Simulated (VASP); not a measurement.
# BaMg2Sb2 (P-3m1) in VASP: further runs

Runs on BaMg2Sb2. Level: r2SCAN. Tasks: single point.

Everything below comes from runs of VASP 6.6.1. Logs are shortened: lines on timing, memory, paths and dates and some standing lists are left out, and cuts for length are marked.

## Step 1: The cell of the first run

Symmetry: P-3m1, No. 164, trigonal system. The conventional cell has a = 4.791 Å, b = 4.791 Å, c = 8.191 Å, α = 90.00°, β = 90.00°, γ = 120.00°. Within 4.6 Å of Ba (site symmetry -3m) lie 6 Sb at 3.54 Å and 6 Mg at 4.14 Å. Within 3.8 Å of Mg (site symmetry 3m) lie 4 Sb at 2.90 Å and 3 Mg at 3.42 Å. Sb (site symmetry 3m) has 4 Mg at 2.90 Å and 3 Ba at 3.54 Å within 3.8 Å.

## Step 2: Single point, r2SCAN

POSCAR reads:

```
BaMg2Sb2
1.0
    4.7905746544      0.0000000000      0.0000000000
   -2.3952873272      4.1487593494      0.0000000000
    0.0000000000      0.0000000000      8.1912277114
Ba Mg Sb
1 2 2
Direct
    0.0000000000      0.0000000000      0.0000000000
    0.3333333333      0.6666666667      0.6232317843
    0.6666666667      0.3333333333      0.3767682157
    0.3333333333      0.6666666667      0.2693631994
    0.6666666667      0.3333333333      0.7306368006
```

INCAR.step1 reads:

```
ALGO = Normal ; EDIFF = 1E-4
ENCUT = 520 ; GGA = PE
ISMEAR = 0 ; LASPH = T
LCHARG = F ; LREAL = F
LWAVE = T ; NBANDS = 20
NELM = 80 ; PREC = Accurate
SIGMA = 0.02
```

INCAR.step2 reads:

```
ALGO = Normal ; EDIFF = 1E-6
ENCUT = 520 ; ISIF = 2
ISMEAR = 0 ; ISTART = 1
LASPH = T ; LCHARG = F
LMIXTAU = T ; LREAL = F
LWAVE = F ; METAGGA = R2SCAN
NBANDS = 20 ; NELM = 80
PREC = Accurate ; SIGMA = 0.02
```

KPOINTS reads:

```
k-points
0
Gamma
  6 6 4
```

Potentials or basis: VASP PAW PBE potentials, release 64 (Ba_sv, Mg, Sb).

Run with:

```sh
$ cat potpaw_PBE.64/Ba_sv/POTCAR potpaw_PBE.64/Mg/POTCAR potpaw_PBE.64/Sb/POTCAR > POTCAR
$ cp INCAR.step1 INCAR
$ mpirun -np 1 vasp_std > vasp.out
$ cp INCAR.step2 INCAR
$ mpirun -np 1 vasp_std > vasp.out
```

OUTCAR:

```text
EDIFF = 1E-6
   ENCUT = 520
   ISIF = 2
   ISMEAR = 0
   ISTART = 1
   LASPH = T
   LREAL = F
   METAGGA = R2SCAN
   NELM = 80
   PREC = Accurate

 ion  position               nearest neighbor table
   1  0.000  0.000  0.000-   4 3.54   5 3.54   4 3.54   5 3.54   5 3.54   4 3.54   2 4.14   3 4.14
                             2 4.14   3 4.14   2 4.14   3 4.14
   2  0.333  0.667  0.623-   4 2.90   5 2.90   5 2.90   5 2.90   3 3.42   3 3.42   3 3.42   1 4.14
                             1 4.14   1 4.14
   3  0.667  0.333  0.377-   5 2.90   4 2.90   4 2.90   4 2.90   2 3.42   2 3.42   2 3.42   1 4.14
                             1 4.14   1 4.14
   4  0.333  0.667  0.269-   2 2.90   3 2.90   3 2.90   3 2.90   1 3.54   1 3.54   1 3.54
   5  0.667  0.333  0.731-   3 2.90   2 2.90   2 2.90   2 2.90   1 3.54   1 3.54   1 3.54

  LATTYP: Found a hexagonal cell.
 ALAT       =     4.7905746544
 C/A-ratio  =     1.7098632841

  Lattice vectors:

 A1 = (   4.7905746544,   0.0000000000,   0.0000000000)
 A2 = (  -2.3952873272,   4.1487593494,   0.0000000000)
 A3 = (   0.0000000000,   0.0000000000,   8.1912277114)

Analysis of symmetry for initial positions (statically):
=====================================================================
 Subroutine PRICEL returns:
 Original cell was already a primitive cell.

 Routine SETGRP: Setting up the symmetry group for a
 hexagonal supercell.

 Subroutine GETGRP returns: Found 12 space group operations
 (whereof 12 operations were pure point group operations)
 out of a pool of 24 trial point group operations.

The static configuration has the point symmetry D_3d.

Analysis of symmetry for dynamics (positions and initial velocities):
=====================================================================
 Subroutine PRICEL returns:
 Original cell was already a primitive cell.

 Routine SETGRP: Setting up the symmetry group for a
 hexagonal supercell.

 Subroutine GETGRP returns: Found 12 space group operations
 (whereof 12 operations were pure point group operations)
 out of a pool of 24 trial point group operations.

The dynamic configuration has the point symmetry D_3d.

 Subroutine INISYM returns: Found 12 space group operations
 (whereof 12 operations are pure point group operations),
 and found     1 'primitive' translations

----------------------------------------------------------------------------------------

                                     Primitive cell

  volume of cell :     162.8002

  direct lattice vectors                    reciprocal lattice vectors
     4.790574654  0.000000000  0.000000000     0.208743224  0.120517957  0.000000000
    -2.395287327  4.148759349  0.000000000     0.000000000  0.241035914  0.000000000
     0.000000000  0.000000000  8.191227711     0.000000000  0.000000000  0.122081822

  length of vectors
     4.790574654  4.790574654  8.191227711     0.241035914  0.241035914  0.122081822

  position of ions in fractional coordinates (direct lattice)
     0.000000000  0.000000000  0.000000000
     0.333333333  0.666666667  0.623231784
     0.666666667  0.333333333  0.376768216
     0.333333333  0.666666667  0.269363199
     0.666666667  0.333333333  0.730636801

  ion indices of the primitive-cell ions
   primitive index   ion index
                 1           1
                 2           2
                 3           3
                 4           4
                 5           5

----------------------------------------------------------------------------------------

 KPOINTS: k-points

Automatic generation of k-mesh.
 Grid dimensions read from file:
 generate k-points for:    6    6    4

 Generating k-lattice:

  Cartesian coordinates                     Fractional coordinates (reciprocal lattice)
     0.034790537  0.020086326  0.000000000     0.166666667  0.000000000  0.000000000
     0.000000000  0.040172652  0.000000000     0.000000000  0.166666667  0.000000000
     0.000000000  0.000000000  0.030520455     0.000000000  0.000000000  0.250000000

  Length of vectors
     0.040172652  0.040172652  0.030520455

  Shift w.r.t. Gamma in fractional coordinates (k-lattice)
     0.000000000  0.000000000  0.000000000

 Subroutine IBZKPT returns following result:
 ===========================================

 Found     24 irreducible k-points:

 Following reciprocal coordinates:
            Coordinates               Weight
  0.000000  0.000000  0.000000      1.000000
  0.166667  0.000000  0.000000      6.000000
  0.333333 -0.000000  0.000000      6.000000
  0.500000  0.000000  0.000000      3.000000
  0.166667  0.166667  0.000000      6.000000
  0.333333  0.166667  0.000000     12.000000
[... 16 lines left out ...]
  0.333333  0.166667  0.500000     12.000000
  0.333333  0.333333  0.500000      2.000000
   k-points           NKPTS =     24   k-points in BZ     NKDIM =     24   number of bands    NBANDS=     20
   number of dos      NEDOS =    301   number of ions     NIONS =      5
   total plane-waves  NPLWV =  82944
   dimension x,y,z NGX =    36 NGY =   36 NGZ =   64
   dimension x,y,z NGXF=    72 NGYF=   72 NGZF=  128
   ions per type =               1   2   2
   NGX,Y,Z   is equivalent  to a cutoff of  12.49, 12.49, 12.99 a.u.
   NGXF,Y,Z  is equivalent  to a cutoff of  24.99, 24.99, 25.98 a.u.
 SYSTEM =  unknown system
   PREC   = accura    normal or accurate (medium, high low for compatibility)
   ISTART =      1    job   : 0-new  1-cont  2-samecut
   ICHARG =      0    charge: 1-file 2-atom 10-const
   ISPIN  =      1    spin polarized calculation?
   LNONCOLLINEAR =      F non collinear calculations
   LSORBIT =      F    spin-orbit coupling
   LASPH  =      T    aspherical Exc in radial PAW
   ENCUT  =  520.0 eV  38.22 Ry    6.18 a.u.   8.91  8.91 15.23*2*pi/ulx,y,z
   NELM   =     80;   NELMIN=  2; NELMDL=  0     # of ELM steps
   EDIFF  = 0.1E-05   stopping-criterion for ELM
   LREAL  =      F    real-space projection
   EDIFFG = 0.1E-04   stopping-criterion for IOM
   NSW    =      0    number of steps for IOM
   IBRION =     -1    ionic relax: 0-MD 1-quasi-New 2-CG
   NFREE  =      0    steps in history (QN), initial steepest desc. (CG)
   ISIF   =      2    stress and relaxation
   ISYM   =      2    0-nonsym 1-usesym 2-fastsym
   POTIM  = 0.5000    time-step for ionic-motion
   TEBEG  =    0.0;   TEEND  =   0.0 temperature during run
   PSTRESS=    0.0 pullay stress
   NELECT =      24.0000    total number of electrons
   NUPDOWN=      -1.0000    fix difference up-down
   EMIN   =  10.00;   EMAX   =-10.00  energy-range for DOS
   EFERMI =   0.00;   METHOD = LEGACY
   ISMEAR =     0;   SIGMA  =   0.02  broadening in eV -4-tet -1-fermi 0-gaus
   EFERMI_NEDOS =   21; number of points for ismear=-14 and -15
   IALGO  =     38    algorithm
   IMIX   =      4    mixing-type and parameters
     AMIX     =   0.40;   BMIX     =  1.00
     AMIX_MAG =   1.60;   BMIX_MAG =  1.00
  volume/ion in A,a.u.               =      32.56       219.73
  Fermi-wavevector in a.u.,A,eV,Ry     =   0.864822  1.634277 10.176041  0.747918
  Thomas-Fermi vector in A             =   1.982976
   LORBIT       =      0    0 simple, 1 ext, 2 COOP (PROOUT), +10 PAW based schemes
   METAGGA = R2SCAN    functional components
   LHFCALC =     F    Hartree Fock is set to
   AEXX    =    0.0000 exact exchange contribution
   IVDW    =     0    specifies the selected vdW correction
   LEPSILON=     F    determine dielectric tensor
   LRPA    =     F    only Hartree local field effects (RPA)
 non-spin polarized calculation
 Gauss-broadening in eV      SIGMA  =   0.02
  energy-cutoff  :      520.00
  volume of cell :      162.80
 maximum number of plane-waves:      4417
   NGX = 17   NGY = 17   NGZ = 31

 number of electron      23.9999999 magnetization

 Free energy of the ion-electron system (eV)
  ---------------------------------------------------
  ext. energy  EPLUGINS =         0.00000000
  ---------------------------------------------------
  free energy    TOTEN  =       -90.85472431 eV

  energy without entropy =      -90.85472431  energy(sigma->0) =      -90.85472431

 E-fermi :   3.2560     XC(G=0):  -8.8510

 val. band max:        3.1646892537   @ k =   0.0000   0.0000   0.0000
 cond. band min:       4.3063687536   @ k =   0.5000   0.0000   0.0000
 fundamental gap:      1.1416794999
 Fermi energy:         3.2559709954

 k-point     1 :       0.0000    0.0000    0.0000
  band No.  band energies     occupation
      1     -25.5108      2.00000
      2     -10.4378      2.00000
      3     -10.2407      2.00000
      4     -10.2407      2.00000
      5      -6.3287      2.00000
      6      -5.2942      2.00000
[... 12 lines left out ...]
     19       6.4763      0.00000
     20       7.5451      0.00000

 k-point     2 :       0.1667    0.0000    0.0000
  band No.  band energies     occupation
      1     -25.5074      2.00000
      2     -10.4107      2.00000
      3     -10.3132      2.00000
      4     -10.2541      2.00000
      5      -6.1483      2.00000
      6      -5.2822      2.00000
[... 12 lines left out ...]
     19       7.2663      0.00000
     20       7.7575      0.00000

 k-point     3 :       0.3333   -0.0000    0.0000
  band No.  band energies     occupation
      1     -25.5008      2.00000
      2     -10.4528      2.00000
      3     -10.3519      2.00000
      4     -10.2807      2.00000
      5      -5.7281      2.00000
      6      -5.2731      2.00000
[... 12 lines left out ...]
     19       7.9463      0.00000
     20       8.9058      0.00000

 k-point     4 :       0.5000    0.0000    0.0000
  band No.  band energies     occupation
      1     -25.4974      2.00000
      2     -10.5170      2.00000
      3     -10.3237      2.00000
      4     -10.2939      2.00000
      5      -5.3829      2.00000
      6      -5.3693      2.00000
[... 429 lines left out ...]
 k-point    23 :       0.3333    0.1667    0.5000
  band No.  band energies     occupation
      1     -25.4974      2.00000
      2     -10.4789      2.00000
      3     -10.3372      2.00000
      4     -10.3214      2.00000
      5      -5.5487      2.00000
      6      -5.1904      2.00000
[... 12 lines left out ...]
     19       8.3548      0.00000
     20       8.6474      0.00000

 k-point    24 :       0.3333    0.3333    0.5000
  band No.  band energies     occupation
      1     -25.4958      2.00000
      2     -10.4259      2.00000
      3     -10.4259      2.00000
      4     -10.3129      2.00000
      5      -5.3091      2.00000
      6      -5.3091      2.00000
[... 12 lines left out ...]
     19       8.8187      0.00000
     20       8.8187      0.00000

------------------------ aborting loop because EDIFF is reached ----------------------------------------

  FORCE on cell =-STRESS in cart. coord.  units (eV):
  Direction    XX          YY          ZZ          XY          YZ          ZX
  --------------------------------------------------------------------------------------
  -------------------------------------------------------------------------------------
  Total        0.1798481      0.1798481      0.1995580     -0.0000000     -0.0000000      0.0000000
  in kB        1.7699522      1.7699522      1.9639251     -0.0000000     -0.0000000      0.0000000
  external PRESSURE =       1.8346099 kB  Pullay stress =       0.0000000 kB

 VOLUME and BASIS-vectors are now :
 -----------------------------------------------------------------------------
  energy-cutoff  :      520.00
  volume of cell :      162.80
      direct lattice vectors                 reciprocal lattice vectors
     4.790574654  0.000000000  0.000000000     0.208743224  0.120517957  0.000000000
    -2.395287327  4.148759349  0.000000000     0.000000000  0.241035914  0.000000000
     0.000000000  0.000000000  8.191227711     0.000000000  0.000000000  0.122081822

 POSITION                                       TOTAL-FORCE (eV/Angst)
 -----------------------------------------------------------------------------------
      0.00000      0.00000      0.00000         0.000000      0.000000      0.000000
     -0.00000      2.76584      5.10503         0.000000      0.000000     -0.005351
      2.39529      1.38292      3.08619        -0.000000     -0.000000      0.005351
     -0.00000      2.76584      2.20642         0.000000      0.000000      0.038060
      2.39529      1.38292      5.98481        -0.000000      0.000000     -0.038060
 -----------------------------------------------------------------------------------
    total drift:                                0.000000     -0.000000     -0.000000

  FREE ENERGIE OF THE ION-ELECTRON SYSTEM (eV)
  ---------------------------------------------------
  free  energy   TOTEN  =       -90.8547243125 eV

  energy  without entropy=      -90.8547243125  energy(sigma->0) =      -90.85472431
```

Run time: 3.6 min. Hardware: 1 thread of AMD EPYC 7R13 (Zen 3), shared host; peak memory 0.33 GiB.

What came out:

* Free energy: -90.8547 eV
* Pressure: 0.2 GPa
* Largest force: 0.038 eV/Å
* Band gap on the k mesh: 1.14 eV, indirect (least direct gap 1.93 eV)

Forces in eV/Å, atoms in the order of the input:
```
Ba   0.000  0.000  0.000
Mg   0.000  0.000 -0.005
Mg   0.000  0.000  0.005
Sb   0.000  0.000  0.038
Sb   0.000  0.000 -0.038
```

Levels at points of the mesh, in eV from the valence-band top:
```
           k point  band 8  band 9  band 10  band 11  band 12  band 13  band 14  band 15  band 16  band 17
(0.00, 0.00, 0.00)   -0.98   -0.98    -0.08     0.00     0.00     1.96     2.02     2.57     3.05     3.05
(0.50, 0.00, 0.00)   -2.98   -1.61    -1.53    -1.36    -1.02     1.14     3.09     3.44     4.25     4.95
(0.00, 0.00, 0.50)   -1.70   -0.61    -0.61    -0.55    -0.55     1.87     2.80     2.83     2.83     3.92
(0.50, 0.00, 0.50)   -3.39   -1.84    -1.66    -0.64    -0.57     1.36     2.08     3.07     3.34     3.68
```

Caveat: the PAW data sets were made with another functional, which shifts forces and pressure a little; spin-orbit coupling is left out, which moves the levels of the heavy elements. A k mesh can miss the band edges.

(Continued in part 2 of 3.)
